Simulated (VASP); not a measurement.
# LiMg (Cm) in VASP: electric field gradients with r2SCAN

Aim: the electric field gradients of LiMg with r2SCAN.

Everything below comes from runs of VASP 6.6.1. Logs are shortened: lines on timing, memory, paths and dates and some standing lists are left out, and cuts for length are marked.

**1. The cell of the first run**

It takes space group Cm (No. 8, monoclinic). The conventional cell has a = 4.777 Å, b = 4.777 Å, c = 3.553 Å, α = 90.00°, β = 90.00°, γ = 90.00°. Li (site symmetry m) has 1 Mg at 1.73 Å within 2.3 Å. Mg (site symmetry m) has 1 Li at 1.73 Å within 2.3 Å.

**2. Electric field gradients, r2SCAN (shortest bond scaled by 0.58)**

File POSCAR:

```
LiMg
1.0
    3.3781850000      0.0000000000      0.0000000000
    0.0000000000      3.3781850000      0.0000000000
    0.0000000000      0.0000000000      3.5526100000
Li Mg
1 1
Direct
   -0.1050000000     -0.1050000000     -0.1050000000
    0.6050000000      0.6050000000      0.6050000000
```

File INCAR.step1:

```
  PREC = Accurate
  ENCUT = 720
  ISMEAR = -1
  SIGMA = 0.05
  LREAL = F
  LASPH = T
  NELM = 120
  NBANDS = 14
  GGA = PE
  ALGO = Normal
  EDIFF = 1E-5
  LWAVE = T
  LCHARG = F
  GGA_COMPAT = F
```

File INCAR.step2:

```
  PREC = Accurate
  ENCUT = 720
  EDIFF = 1E-8
  ISMEAR = -1
  SIGMA = 0.05
  LREAL = F
  LASPH = T
  NELM = 120
  ALGO = Normal
  ISIF = 2
  LWAVE = F
  LCHARG = F
  METAGGA = R2SCAN
  LMIXTAU = T
  LEFG = T
  NBANDS = 14
  ISTART = 1
  GGA_COMPAT = F
```

File KPOINTS:

```
regular mesh
0
Gamma
  9 9 9
```

Potentials or basis: VASP PAW PBE potentials, release 64 (Li_sv, Mg_sv).

Command:

```
> cat potpaw_PBE.64/Li_sv/POTCAR potpaw_PBE.64/Mg_sv/POTCAR > POTCAR
> cp INCAR.step1 INCAR
> mpirun -np 1 vasp_std > vasp.out
> cp INCAR.step2 INCAR
> mpirun -np 1 vasp_std > vasp.out
```

OUTCAR:

```text
PREC = Accurate
   ENCUT = 720
   EDIFF = 1E-8
   ISMEAR = -1
   LREAL = F
   LASPH = T
   NELM = 120
   ISIF = 2
   METAGGA = R2SCAN
   ISTART = 1

 ion  position               nearest neighbor table
   1  0.895  0.895  0.895-   2 1.73
   2  0.605  0.605  0.605-   1 1.73

  LATTYP: Found a simple tetragonal cell.
 ALAT       =     3.3781850000
 C/A-ratio  =     1.0516327555

  Lattice vectors:

 A1 = (   3.3781850000,   0.0000000000,   0.0000000000)
 A2 = (   0.0000000000,   3.3781850000,   0.0000000000)
 A3 = (   0.0000000000,   0.0000000000,   3.5526100000)

Analysis of symmetry for initial positions (statically):
=====================================================================
 Subroutine PRICEL returns:
 Original cell was already a primitive cell.

 Routine SETGRP: Setting up the symmetry group for a
 simple tetragonal supercell.

 Subroutine GETGRP returns: Found  2 space group operations
 (whereof  2 operations were pure point group operations)
 out of a pool of 16 trial point group operations.

The static configuration has the point symmetry C_1h.

Analysis of symmetry for dynamics (positions and initial velocities):
=====================================================================
 Subroutine PRICEL returns:
 Original cell was already a primitive cell.

 Routine SETGRP: Setting up the symmetry group for a
 simple tetragonal supercell.

 Subroutine GETGRP returns: Found  2 space group operations
 (whereof  2 operations were pure point group operations)
 out of a pool of 16 trial point group operations.

The dynamic configuration has the point symmetry C_1h.

 Subroutine INISYM returns: Found  2 space group operations
 (whereof  2 operations are pure point group operations),
 and found     1 'primitive' translations

----------------------------------------------------------------------------------------

                                     Primitive cell

  volume of cell :      40.5429

  direct lattice vectors                    reciprocal lattice vectors
     3.378185000  0.000000000  0.000000000     0.296016944  0.000000000  0.000000000
[... 129 lines left out ...]
  ---------------------------------------------------
  free energy    TOTEN  =        -3.90070877 eV

  energy without entropy =       -3.89293171  energy(sigma->0) =       -3.89682024

 E-fermi :   1.5477     XC(G=0):  -8.6160

 val. band max:        1.5434980214   @ k =  -0.1111   0.3333   0.0000
 cond. band min:       1.5659968539   @ k =  -0.1111   0.3333   0.1111
 fundamental gap:      0.0224988324
 Fermi energy:         1.5477207085

 k-point     1 :       0.0000    0.0000    0.0000
  band No.  band energies     occupation
      1     -78.0551      2.00000
      2     -47.9844      2.00000
      3     -43.2972      2.00000
      4     -43.0823      2.00000
      5     -43.0819      2.00000
      6      -4.1345      2.00000
      7       5.9458      0.00000
      8       6.6200      0.00000
      9       7.3115      0.00000
     10       8.2365      0.00000
     11       8.6218      0.00000
     12      11.5346      0.00000
     13      18.6903      0.00000
     14      18.7406      0.00000
[... 377 lines left out ...]
      1     -78.0541      2.00000
      2     -47.9813      2.00000
      3     -43.3007      2.00000
      4     -43.0903      2.00000
      5     -43.0836      2.00000
      6       0.5816      2.00000
      7       0.8904      2.00000
      8       3.2042      0.00000
      9       4.2553      0.00000
     10      10.3653      0.00000
     11      12.2380      0.00000
     12      12.5247      0.00000
     13      14.3769      0.00000
     14      14.4334      0.00000

 [... further k-points ...]
[... 5 lines left out ...]
  --------------------------------------------------------------------------------------
  -------------------------------------------------------------------------------------
  Total        2.2695353      2.2695353      2.6690692      2.3565651      2.6700825      2.6700269
  in kB       89.6877491     89.6877491    105.4765773     93.1270025    105.5166198    105.5144209
  external PRESSURE =      94.9506918 kB  Pullay stress =       0.0000000 kB

 VOLUME and BASIS-vectors are now :
 -----------------------------------------------------------------------------
  energy-cutoff  :      720.00
  volume of cell :       40.54
      direct lattice vectors                 reciprocal lattice vectors
     3.378185000  0.000000000  0.000000000     0.296016944  0.000000000  0.000000000
     0.000000000  3.378185000  0.000000000     0.000000000  0.296016944  0.000000000
     0.000000000  0.000000000  3.552610000     0.000000000  0.000000000  0.281483191

 POSITION                                       TOTAL-FORCE (eV/Angst)
 -----------------------------------------------------------------------------------
      3.02348      3.02348      3.17959         3.416685      3.416685      3.756757
      2.04380      2.04380      2.14933        -3.416685     -3.416685     -3.756757
 -----------------------------------------------------------------------------------
    total drift:                                0.020096      0.020096      0.006468

  FREE ENERGIE OF THE ION-ELECTRON SYSTEM (eV)
  ---------------------------------------------------
  free  energy   TOTEN  =        -3.9007087682 eV

  energy  without entropy=       -3.8929317073  energy(sigma->0) =       -3.89682024

 Electric field gradients (V/A^2)
---------------------------------------------------------------------
 ion       V_xx      V_yy      V_zz      V_xy      V_xz      V_yz
---------------------------------------------------------------------
   1      -0.100    -0.100     0.199     3.738     3.947     3.947
   2      -1.376    -1.376     2.753    19.410    20.963    20.963
---------------------------------------------------------------------

 Electric field gradients after diagonalization (V/A^2)
 (convention: |V_zz| > |V_xx| > |V_yy|)
----------------------------------------------------------------------
 ion       V_xx      V_yy      V_zz     asymmetry (V_yy - V_xx)/ V_zz
----------------------------------------------------------------------
   1      -3.922    -3.838     7.760       0.011
   2     -20.787   -20.222    41.009       0.014
----------------------------------------------------------------------

           NMR quadrupolar parameters

 Cq : quadrupolar parameter    Cq=e*Q*V_zz/h
 eta: asymmetry parameters     (V_yy - V_xx)/ V_zz
 Q  : nuclear electric quadrupole moment in mb (millibarn)
----------------------------------------------------------------------
 ion       Cq(MHz)       eta       Q (mb)
----------------------------------------------------------------------
   1       0.019       0.011       1.000
   2       0.099       0.014       1.000
----------------------------------------------------------------------
```

OSZICAR.step1:

```text
N       E                     dE             d eps       ncg     rms          rms(c)
DAV:   1     0.928095187672E+02    0.92810E+02   -0.92265E+03  6796   0.113E+03
DAV:   2     0.107073270430E+02   -0.82102E+02   -0.80497E+02  7218   0.294E+02
DAV:   3    -0.620651964241E+00   -0.11328E+02   -0.11009E+02 10224   0.644E+01
DAV:   4    -0.911245233669E+00   -0.29059E+00   -0.29025E+00  6622   0.124E+01
DAV:   5    -0.917066891312E+00   -0.58217E-02   -0.58211E-02  8800   0.138E+00    0.205E+00
DAV:   6    -0.887949396255E+00    0.29117E-01   -0.13761E-02  7462   0.189E+00    0.113E+00
DAV:   7    -0.873654946452E+00    0.14294E-01   -0.29661E-02  7328   0.254E+00    0.174E-01
DAV:   8    -0.874244086800E+00   -0.58914E-03   -0.60741E-03  6952   0.853E-01    0.509E-02
DAV:   9    -0.874243966902E+00    0.11990E-06   -0.11538E-04  8776   0.140E-01    0.169E-02
DAV:  10    -0.874240006897E+00    0.39600E-05   -0.18222E-05  6882   0.577E-02
   1 F= -.87424001E+00 E0= -.86975284E+00  d E =-.897434E-02
```

It took 14 min on 1 thread of Intel Xeon Platinum 8488C (Sapphire Rapids), shared host; peak memory 0.3 GiB.

Results:

```
Free energy                             : -3.9007 eV
Pressure                                : 9.5 GPa
Largest force                           : 6.121 eV/Å
Band gap on the k mesh                  : zero (an odd number of electrons rules out a gap without spin polarisation)
Largest electric field gradient by atom : Li +7.8; Mg +41.0 V/Å²
```

Forces in eV/Å, atoms in the order of the input:
```
Li   3.417  3.417  3.757
Mg  -3.417 -3.417 -3.757
```

Stress tensor (GPa, compression positive):
```
 8.97  9.31 10.55
 9.31  8.97 10.55
10.55 10.55 10.55
```

Levels at points of the mesh, in eV from the Fermi level:
```tsv
k point	band 4	band 5	band 6	band 7	band 8	band 9	band 10	band 11
(0.00, 0.00, 0.00)	-44.63	-44.63	-5.68	4.40	5.07	5.76	6.69	7.07
```

Electric field gradients, principal values (V/Å²):
| atom | least | middle | greatest (by size) |
| --- | --- | --- | --- |
| 1 Li | -3.838 | -3.922 | 7.760 |
| 2 Mg | -20.222 | -20.787 | 41.009 |

Caveat: the cell differs from its parent crystal (shortest bond scaled by 0.58); atoms lie so close that the PAW spheres overlap strongly, which falsifies energies and pressures; the cell stands under pressure; without QUAD_EFG the Cq values of the log hold for a quadrupole moment of 1 mb, not for the nuclei; the PAW data sets were made with another functional, which shifts forces and pressure a little.

The gap in the log of VASP goes by the Fermi energy; the results here count the filled bands.